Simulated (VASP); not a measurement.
# Gap of Cs2SnI6, level by level, part 2 of 5

How far up the ladder of functionals must one climb to get the gap of Cs2SnI6 right? LASPH is on for some levels and off for others; the table marks which. The start is a cell from a database of measured crystal structures.

VASP 6.6.1, plane waves and PAW; the level of theory is named at each step.

Still holding for the runs below: Spin-orbit coupling is off here; with elements this heavy it splits and shifts levels by tenths of an eV or more.

So far. Step 2 (Bands with LDA, k 2×2×2): At the points sampled the bands stay 0.01 eV apart, which the smearing bridges, so the run fills both edges in part.

## (3) Bands with PBEsol, k 2×2×2

This step: PBEsol; plane waves and PAW (Cs_sv, Sn_d, I) (VASP 6.6.1).

PBEsol restores the gradient expansion of exchange and is tuned for the cells of solids.

The input, INCAR:

```
SYSTEM = Cs2SnI6
PREC = Accurate
ENCUT = 400
EDIFF = 1E-06
NELM = 100
ISMEAR = 0
SIGMA = 0.02
LREAL = .FALSE.
ALGO = Normal
GGA = PS
NBANDS = 59
LORBIT = 11
LWAVE = .FALSE.
LCHARG = .FALSE.
NCORE = 8
```

The input, POSCAR:

```
Cs2SnI6
1.0
    0.0000000000      5.8138000000      5.8138000000
    5.8138000000      0.0000000000      5.8138000000
    5.8138000000      5.8138000000      0.0000000000
Cs Sn I
2 1 6
Direct
    0.2500000000      0.2500000000      0.2500000000
    0.7500000000      0.7500000000      0.7500000000
    0.0000000000      0.0000000000      0.0000000000
    0.7546400000      0.2453600000      0.2453600000
    0.2453600000      0.7546400000      0.2453600000
    0.2453600000      0.7546400000      0.7546400000
    0.7546400000      0.2453600000      0.7546400000
    0.2453600000      0.2453600000      0.7546400000
    0.7546400000      0.7546400000      0.2453600000
```

The input, KPOINTS:

```
Automatic mesh
0
Gamma
2 2 2
0 0 0
```

The input, KPOINTS_OPT:

```
Line mode
12
Line-mode
Reciprocal
  0.00000000   0.00000000   0.00000000 GAMMA
  0.50000000   0.00000000   0.50000000 X

  0.50000000   0.00000000   0.50000000 X
  0.50000000   0.25000000   0.75000000 W

  0.50000000   0.25000000   0.75000000 W
  0.37500000   0.37500000   0.75000000 K

  0.37500000   0.37500000   0.75000000 K
  0.00000000   0.00000000   0.00000000 GAMMA

  0.00000000   0.00000000   0.00000000 GAMMA
  0.50000000   0.50000000   0.50000000 L

  0.50000000   0.50000000   0.50000000 L
  0.62500000   0.25000000   0.62500000 U

  0.62500000   0.25000000   0.62500000 U
  0.50000000   0.25000000   0.75000000 W

  0.50000000   0.25000000   0.75000000 W
  0.50000000   0.50000000   0.50000000 L

  0.50000000   0.50000000   0.50000000 L
  0.37500000   0.37500000   0.75000000 K

  0.62500000   0.25000000   0.62500000 U
  0.50000000   0.00000000   0.50000000 X
```

Potentials, in the order of the species: Cs_sv, Sn_d and I (PBE family, release 64).

The run is started by

```bash
> mpirun -np 8 vasp_std
```

Output:

```text
[banner, memory and clock lines left out]
running    8 mpi-ranks, on    1 nodes
 distrk:  each k-point on    8 cores,    1 groups
 distr:  one band on    8 cores,    1 groups

 POSCAR found type information on POSCAR CsSnI
 POSCAR found :  3 types and       9 ions
 [... a notice as in an earlier step ...]

 [... a notice as in an earlier step ...]

 LDA part: xc-table for (Slater+PW92), standard interpolation
 POSCAR, INCAR and KPOINTS ok, starting setup
 FFT: planning ... GRIDC
 FFT: planning ... GRID_SOFT
 FFT: planning ... GRID
 WAVECAR not read
 entering main loop
       N       E                     dE             d eps       ncg     rms          rms(c)
DAV:   1     0.498963213143E+03    0.49896E+03   -0.24840E+04   354   0.893E+02
DAV:   2     0.394273226774E+02   -0.45954E+03   -0.43477E+03   418   0.204E+02
DAV:   3    -0.227597123482E+02   -0.62187E+02   -0.61573E+02   416   0.908E+01
DAV:   4    -0.251235050915E+02   -0.23638E+01   -0.23592E+01   436   0.210E+01
DAV:   5    -0.252106659430E+02   -0.87161E-01   -0.87149E-01   508   0.377E+00    0.734E+00
DAV:   6    -0.247415215446E+02    0.46914E+00   -0.54001E-01   468   0.413E+00    0.487E+00
DAV:   7    -0.246628641322E+02    0.78657E-01   -0.44739E-01   476   0.223E+00    0.116E+00
DAV:   8    -0.246615459643E+02    0.13182E-02   -0.39775E-02   476   0.100E+00    0.619E-01
DAV:   9    -0.246630919931E+02   -0.15460E-02   -0.47085E-03   460   0.325E-01    0.112E-01
DAV:  10    -0.246630206876E+02    0.71305E-04   -0.92207E-04   492   0.163E-01    0.472E-02
DAV:  11    -0.246631464733E+02   -0.12579E-03   -0.16077E-04   452   0.566E-02    0.204E-02
DAV:  12    -0.246631920620E+02   -0.45589E-04   -0.71779E-05   428   0.243E-02    0.898E-03
DAV:  13    -0.246631957719E+02   -0.37098E-05   -0.50010E-06   412   0.966E-03    0.248E-03
DAV:  14    -0.246631970620E+02   -0.12902E-05   -0.20255E-06   356   0.438E-03    0.112E-03
DAV:  15    -0.246631972140E+02   -0.15198E-06   -0.15258E-07   300   0.146E-03
   1 F= -.24663197E+02 E0= -.24663020E+02  d E =-.354153E-03
 Start KPOINTS_OPT (optional k-point list driver)
k-point batch [1-3\120]
       N       E                     dE             ncg
DAV:   1     0.230782174980E+03   -0.34234E+03      362
DAV:   2    -0.112321358704E+04   -0.13540E+04      418
DAV:   3    -0.131552667639E+04   -0.19231E+03      406
DAV:   4    -0.132284089056E+04   -0.73142E+01      404
DAV:   5    -0.132311202906E+04   -0.27114E+00      484
DAV:   6    -0.132311553690E+04   -0.35078E-02      444
DAV:   7    -0.132311566727E+04   -0.13038E-03      524
DAV:   8    -0.132311566800E+04   -0.72980E-06      372
[...]
k-point batch [118-120\120]
       N       E                     dE             ncg
DAV:   1     0.212298914589E+03   -0.32003E+04      362
DAV:   2    -0.115321094541E+04   -0.13655E+04      426
DAV:   3    -0.133867353528E+04   -0.18546E+03      446
DAV:   4    -0.134570941876E+04   -0.70359E+01      460
DAV:   5    -0.134598265694E+04   -0.27324E+00      556
DAV:   6    -0.134598616642E+04   -0.35095E-02      492
DAV:   7    -0.134598634218E+04   -0.17576E-03      548
DAV:   8    -0.134598634302E+04   -0.84601E-06      436
```

Elapsed: 74 s, on 8 MPI ranks of Intel Xeon 6975P-C (Granite Rapids), shared host; peak memory 1.4 GiB; 9.7 min of CPU time.

OUTCAR, selected parts (step 3):

```text
The static configuration has the point symmetry O_h .

 Found      3 irreducible k-points:

   NELECT =      74.0000    total number of electrons

 E-fermi :   1.8895

 k-point     1 :       0.0000    0.0000    0.0000
  band No.  band energies     occupation
    ...
     33       1.3662      2.00000
     34       1.3662      2.00000
     35       1.8542      1.98729
     36       1.8542      1.98729
     37       1.8542      1.98729
     38       1.9188      0.03813
     39       5.7780      0.00000
     40       5.7780      0.00000
     41       5.7780      0.00000
     42       5.8079      0.00000
    ...

 k-point     2 :       0.5000    0.0000    0.0000
  band No.  band energies     occupation
    ...
     33       1.3742      2.00000
     34       1.3742      2.00000
     35       1.4686      2.00000
     36       1.5567      2.00000
     37       1.5567      2.00000
     38       2.9211      0.00000
     39       5.2268      0.00000
     40       6.9224      0.00000
     41       6.9224      0.00000
     42       6.9411      0.00000
    ...

  Total        0.8218180      0.8218180      0.8218180      0.0000000      0.0000000     -0.0000000
  in kB        3.3502406      3.3502406      3.3502406      0.0000000      0.0000000     -0.0000000
  external PRESSURE =       3.3502406 kB  Pullay stress =       0.0000000 kB

 POSITION                                       TOTAL-FORCE (eV/Angst)
 -----------------------------------------------------------------------------------
      2.90690      2.90690      2.90690         0.000000     -0.000000      0.000000
      8.72070      8.72070      8.72070         0.000000     -0.000000      0.000000
      0.00000      0.00000      0.00000        -0.000000     -0.000000      0.000000
      2.85295      5.81380      5.81380         0.047623     -0.000000      0.000000
      5.81380      2.85295      5.81380        -0.000000      0.047623      0.000000
      8.77465      5.81380      5.81380        -0.047623     -0.000000      0.000000
      5.81380      8.77465      5.81380        -0.000000     -0.047623      0.000000
      5.81380      5.81380      2.85295        -0.000000     -0.000000      0.047623
      5.81380      5.81380      8.77465        -0.000000     -0.000000     -0.047623
 -----------------------------------------------------------------------------------
    total drift:                               -0.000000     -0.000000     -0.000000

  FREE ENERGIE OF THE ION-ELECTRON SYSTEM (eV)
  ---------------------------------------------------
  free  energy   TOTEN  =       -24.6631972140 eV

  energy  without entropy=      -24.6628430612  energy(sigma->0) =      -24.66302014

 total charge
# of ion       s       p       d       tot
------------------------------------------
    1        1.849   4.693   0.022   6.564
    2        1.849   4.693   0.022   6.564
    3        1.053   0.965  10.091  12.109
    4        1.511   2.778   0.011   4.300
    5        1.511   2.778   0.011   4.300
    6        1.511   2.778   0.011   4.300
    7        1.511   2.778   0.011   4.300
    8        1.511   2.778   0.011   4.300
    9        1.511   2.778   0.011   4.300
--------------------------------------------------
tot         13.815  27.021  10.204  51.040

[... 8 parts as in an earlier step ...]

[... 2 further parts left out ...]
```

The PAW data sets were made with PBE, which is usual practice but a small mismatch for other functionals.

This step gave:

```
SCF cycles                        : 15
free energy (TOTEN)               : -24.66 eV
energy at zero smearing           : -24.66 eV
Fermi energy                      : 1.889 eV
pressure                          : 0.3350 GPa
metallic                          : no
least gap on mesh and path        : 0.06460 eV
least direct gap on mesh and path : 0.06460 eV
valence top at k                  : 0, 0, 0
conduction bottom at k            : 0, 0, 0
least direct gap at k             : 0, 0, 0
```

Electronic bands along the path, in eV, zero at the valence-band top; v1 is the highest filled band, c1 the lowest empty one:

```
          point     v4     v3     v2     v1    c1    c2    c3    c4
              Γ  -0.49   0.00   0.00   0.00  0.06  3.92  3.92  3.92
0.45 of the way  -0.61  -0.37  -0.37  -0.01  0.73  4.20  4.20  4.33
              X  -0.73  -0.73  -0.65  -0.03  1.42  4.46  4.46  4.62
0.45 of the way  -0.79  -0.75  -0.65  -0.11  1.42  4.44  4.51  4.64
              W  -0.77  -0.64  -0.40  -0.40  1.42  4.42  4.62  4.62
0.45 of the way  -0.75  -0.64  -0.56  -0.26  1.41  4.29  4.65  4.72
              K  -0.73  -0.69  -0.62  -0.18  1.39  4.18  4.65  4.81
0.55 of the way  -0.44  -0.29  -0.25  -0.15  0.74  3.87  4.25  4.64
              Γ  -0.49   0.00   0.00   0.00  0.06  3.92  3.92  3.92
0.45 of the way  -0.47  -0.17  -0.17  -0.12  0.57  3.73  4.41  4.41
              L  -0.48  -0.39  -0.30  -0.30  1.07  3.37  5.07  5.07
0.45 of the way  -0.56  -0.50  -0.44  -0.28  1.19  3.65  4.90  5.03
              U  -0.73  -0.69  -0.62  -0.18  1.39  4.18  4.65  4.81
0.45 of the way  -0.74  -0.63  -0.59  -0.24  1.41  4.26  4.65  4.75
              W  -0.77  -0.64  -0.40  -0.40  1.42  4.42  4.62  4.62
0.45 of the way  -0.64  -0.63  -0.37  -0.34  1.28  3.86  4.81  4.95
              L  -0.48  -0.39  -0.30  -0.30  1.07  3.37  5.07  5.07
0.45 of the way  -0.56  -0.50  -0.44  -0.28  1.19  3.65  4.90  5.03
              K  -0.73  -0.69  -0.62  -0.18  1.39  4.18  4.65  4.81
      jump to U  -0.73  -0.69  -0.62  -0.18  1.39  4.18  4.65  4.81
0.45 of the way  -0.80  -0.73  -0.64  -0.09  1.42  4.36  4.58  4.64
              X  -0.73  -0.73  -0.65  -0.03  1.42  4.46  4.46  4.62
```

Of the projections kept (Cs, Sn, I), the largest for each band there; the rest of the weight can lie on other orbitals:

```
point      v4      v3      v2      v1      c1       c2       c3       c4
    Γ  I 0.93  I 1.00  I 1.00  I 1.00  I 0.57  Sn 0.51  Sn 0.51  Sn 0.51
    X  I 0.96  I 0.96  I 0.94  I 1.00  I 0.65  Sn 0.56  Sn 0.56  Sn 0.55
    W  I 0.95  I 0.96  I 0.99  I 0.99  I 0.65  Sn 0.54  Sn 0.56  Sn 0.56
    K  I 0.95  I 0.99  I 0.97  I 0.99  I 0.65  Sn 0.56  Sn 0.56  Sn 0.54
    Γ  I 0.93  I 1.00  I 1.00  I 1.00  I 0.57  Sn 0.51  Sn 0.51  Sn 0.51
    L  I 0.97  I 1.00  I 0.97  I 0.97  I 0.63  Sn 0.64  Sn 0.51  Sn 0.51
```

The gap is 0.06 eV, direct at Γ. LDA gave none; the cost is about the same.

## (4) Bands with PBE, k 2×2×2

This step: PBE; plane waves and PAW (Cs_sv, Sn_d, I) (VASP 6.6.1).

PBE, the usual starting point, adds the gradient of the density.

INCAR: that of step 3 with these lines changed.

```diff
@@ -9,3 +9,3 @@
 ALGO = Normal
-GGA = PS
+GGA = PE
 NBANDS = 59
```

POSCAR is that of step 3.

KPOINTS is that of step 3.

KPOINTS_OPT is that of step 3.

The run is started by

```bash
> mpirun -np 8 vasp_std
```

Output:

```text
[banner, memory and clock lines left out]
running    8 mpi-ranks, on    1 nodes
[...]
[... a notice as in an earlier step ...]

 LDA part: xc-table for (Slater+PW92), standard interpolation
 POSCAR, INCAR and KPOINTS ok, starting setup
[...]
entering main loop
       N       E                     dE             d eps       ncg     rms          rms(c)
DAV:   1     0.502814872313E+03    0.50281E+03   -0.24888E+04   354   0.894E+02
DAV:   2     0.412721173434E+02   -0.46154E+03   -0.43702E+03   418   0.204E+02
DAV:   3    -0.207364173717E+02   -0.62009E+02   -0.61410E+02   416   0.909E+01
DAV:   4    -0.230778611888E+02   -0.23414E+01   -0.23371E+01   436   0.210E+01
[...]
DAV:  12    -0.226289189330E+02   -0.97216E-05   -0.15001E-05   460   0.158E-02    0.110E-02
DAV:  13    -0.226289226983E+02   -0.37653E-05   -0.59832E-06   377   0.706E-03    0.320E-03
DAV:  14    -0.226289229462E+02   -0.24795E-06   -0.50709E-07   332   0.222E-03
   1 F= -.22628923E+02 E0= -.22628923E+02  d E =-.278301E-07
 Start KPOINTS_OPT (optional k-point list driver)
k-point batch [1-3\120]
       N       E                     dE             ncg
DAV:   1     0.258491065483E+03   -0.31463E+03      362
DAV:   2    -0.110183220693E+04   -0.13603E+04      418
DAV:   3    -0.129376067672E+04   -0.19193E+03      406
DAV:   4    -0.130101799076E+04   -0.72573E+01      404
DAV:   5    -0.130128631669E+04   -0.26833E+00      484
DAV:   6    -0.130128977186E+04   -0.34552E-02      452
DAV:   7    -0.130128990026E+04   -0.12841E-03      516
DAV:   8    -0.130128990208E+04   -0.18235E-05      364
DAV:   9    -0.130128990222E+04   -0.13051E-06      268
[...]
k-point batch [118-120\120]
       N       E                     dE             ncg
DAV:   1     0.239847430268E+03   -0.31728E+04      362
DAV:   2    -0.113139169933E+04   -0.13712E+04      426
DAV:   3    -0.131617392861E+04   -0.18478E+03      446
DAV:   4    -0.132314219766E+04   -0.69683E+01      460
DAV:   5    -0.132341301985E+04   -0.27082E+00      556
DAV:   6    -0.132341650528E+04   -0.34854E-02      492
DAV:   7    -0.132341668103E+04   -0.17576E-03      556
DAV:   8    -0.132341668188E+04   -0.85299E-06      436
```

Run time: 73 s. Hardware: 8 MPI ranks; peak memory 1.4 GiB; 9.6 min of CPU time.

Parts of OUTCAR (step 4):

```text
  Total        4.4137829      4.4137829      4.4137829     -0.0000000     -0.0000000      0.0000000
  in kB       17.9933193     17.9933193     17.9933193     -0.0000000     -0.0000000      0.0000000
  external PRESSURE =      17.9933193 kB  Pullay stress =       0.0000000 kB

 POSITION                                       TOTAL-FORCE (eV/Angst)
 -----------------------------------------------------------------------------------
      2.90690      2.90690      2.90690        -0.000000     -0.000000     -0.000000
      8.72070      8.72070      8.72070         0.000000      0.000000      0.000000
      0.00000      0.00000      0.00000         0.000000     -0.000000      0.000000
      2.85295      5.81380      5.81380         0.197551     -0.000000      0.000000
      5.81380      2.85295      5.81380         0.000000      0.197551      0.000000
      8.77465      5.81380      5.81380        -0.197551     -0.000000      0.000000
      5.81380      8.77465      5.81380         0.000000     -0.197551      0.000000
      5.81380      5.81380      2.85295         0.000000     -0.000000      0.197551
      5.81380      5.81380      8.77465         0.000000     -0.000000     -0.197551
 -----------------------------------------------------------------------------------
    total drift:                               -0.000000     -0.000000     -0.000000

  FREE ENERGIE OF THE ION-ELECTRON SYSTEM (eV)
  ---------------------------------------------------
  free  energy   TOTEN  =       -22.6289229462 eV

  energy  without entropy=      -22.6289229184  energy(sigma->0) =      -22.62892293

[... 2 parts as in an earlier step ...]

[... 1 further part left out ...]
[key lines of the parts left out:]
E-fermi :   2.0275
```

Electronic bands along the path, in eV, zero at the valence-band top; v1 is the highest filled band, c1 the lowest empty one:

```
          point     v4     v3     v2     v1    c1    c2    c3    c4
              Γ  -0.48   0.00   0.00   0.00  0.14  4.02  4.02  4.02
0.45 of the way  -0.60  -0.36  -0.36  -0.01  0.79  4.29  4.29  4.41
              X  -0.72  -0.72  -0.64  -0.03  1.47  4.54  4.54  4.70
0.45 of the way  -0.77  -0.74  -0.63  -0.11  1.47  4.52  4.58  4.72
              W  -0.76  -0.63  -0.39  -0.39  1.47  4.50  4.70  4.70
0.45 of the way  -0.73  -0.62  -0.54  -0.25  1.45  4.37  4.72  4.79
              K  -0.71  -0.68  -0.61  -0.18  1.44  4.26  4.72  4.88
0.55 of the way  -0.44  -0.28  -0.25  -0.15  0.80  3.96  4.34  4.79
              Γ  -0.48   0.00   0.00   0.00  0.14  4.02  4.02  4.02
0.45 of the way  -0.46  -0.17  -0.17  -0.12  0.63  3.83  4.49  4.49
              L  -0.47  -0.38  -0.29  -0.29  1.12  3.48  5.13  5.13
0.45 of the way  -0.55  -0.49  -0.44  -0.27  1.24  3.74  4.97  5.09
              U  -0.71  -0.68  -0.61  -0.18  1.44  4.26  4.72  4.88
0.45 of the way  -0.73  -0.62  -0.57  -0.23  1.45  4.34  4.72  4.82
              W  -0.76  -0.63  -0.39  -0.39  1.47  4.50  4.70  4.70
0.45 of the way  -0.62  -0.62  -0.37  -0.33  1.32  3.95  4.88  5.02
              L  -0.47  -0.38  -0.29  -0.29  1.12  3.48  5.13  5.13
0.45 of the way  -0.55  -0.49  -0.44  -0.27  1.24  3.74  4.97  5.09
              K  -0.71  -0.68  -0.61  -0.18  1.44  4.26  4.72  4.88
      jump to U  -0.71  -0.68  -0.61  -0.18  1.44  4.26  4.72  4.88
0.45 of the way  -0.78  -0.71  -0.63  -0.08  1.47  4.44  4.66  4.72
              X  -0.72  -0.72  -0.64  -0.03  1.47  4.54  4.54  4.70
```

Of the projections kept (Cs, Sn, I), the largest for each band there; the rest of the weight can lie on other orbitals:

```
point      v4      v3      v2      v1      c1       c2       c3       c4
    Γ  I 0.93  I 1.00  I 1.00  I 1.00  I 0.57  Sn 0.51  Sn 0.51  Sn 0.51
    X  I 0.96  I 0.96  I 0.94  I 1.00  I 0.65  Sn 0.56  Sn 0.56  Sn 0.55
    W  I 0.95  I 0.96  I 0.99  I 0.99  I 0.65  Sn 0.54  Sn 0.56  Sn 0.56
    K  I 0.95  I 0.99  I 0.97  I 0.99  I 0.65  Sn 0.57  Sn 0.56  Sn 0.54
    Γ  I 0.93  I 1.00  I 1.00  I 1.00  I 0.57  Sn 0.51  Sn 0.51  Sn 0.51
    L  I 0.97  I 1.00  I 0.98  I 0.98  I 0.63  Sn 0.64  Sn 0.51  Sn 0.51
```

The gap is 0.14 eV, direct at Γ. LDA gave none; the cost is about the same.

(Continued in part 3 of 5.)

[Lines on the potential files, build, host, timing and source positions are cut from VASP's logs without a mark.]

[Logs are printed without paths, hosts, clocks, repeated set-up lines and the standing remarks that a program may print on its own settings, such as how far it seeks lower states.]

[Hosts, paths, dates, database ids (printed as entryN), source tags and the programs' standing remarks are cut or masked in the printed files.]

[A measured line is paired with the nearest computed mode of its activity, which favours agreement.]

[In band tables of VASP the shares of atoms and orbitals are scaled to a sum of 1 inside the atoms' spheres.]
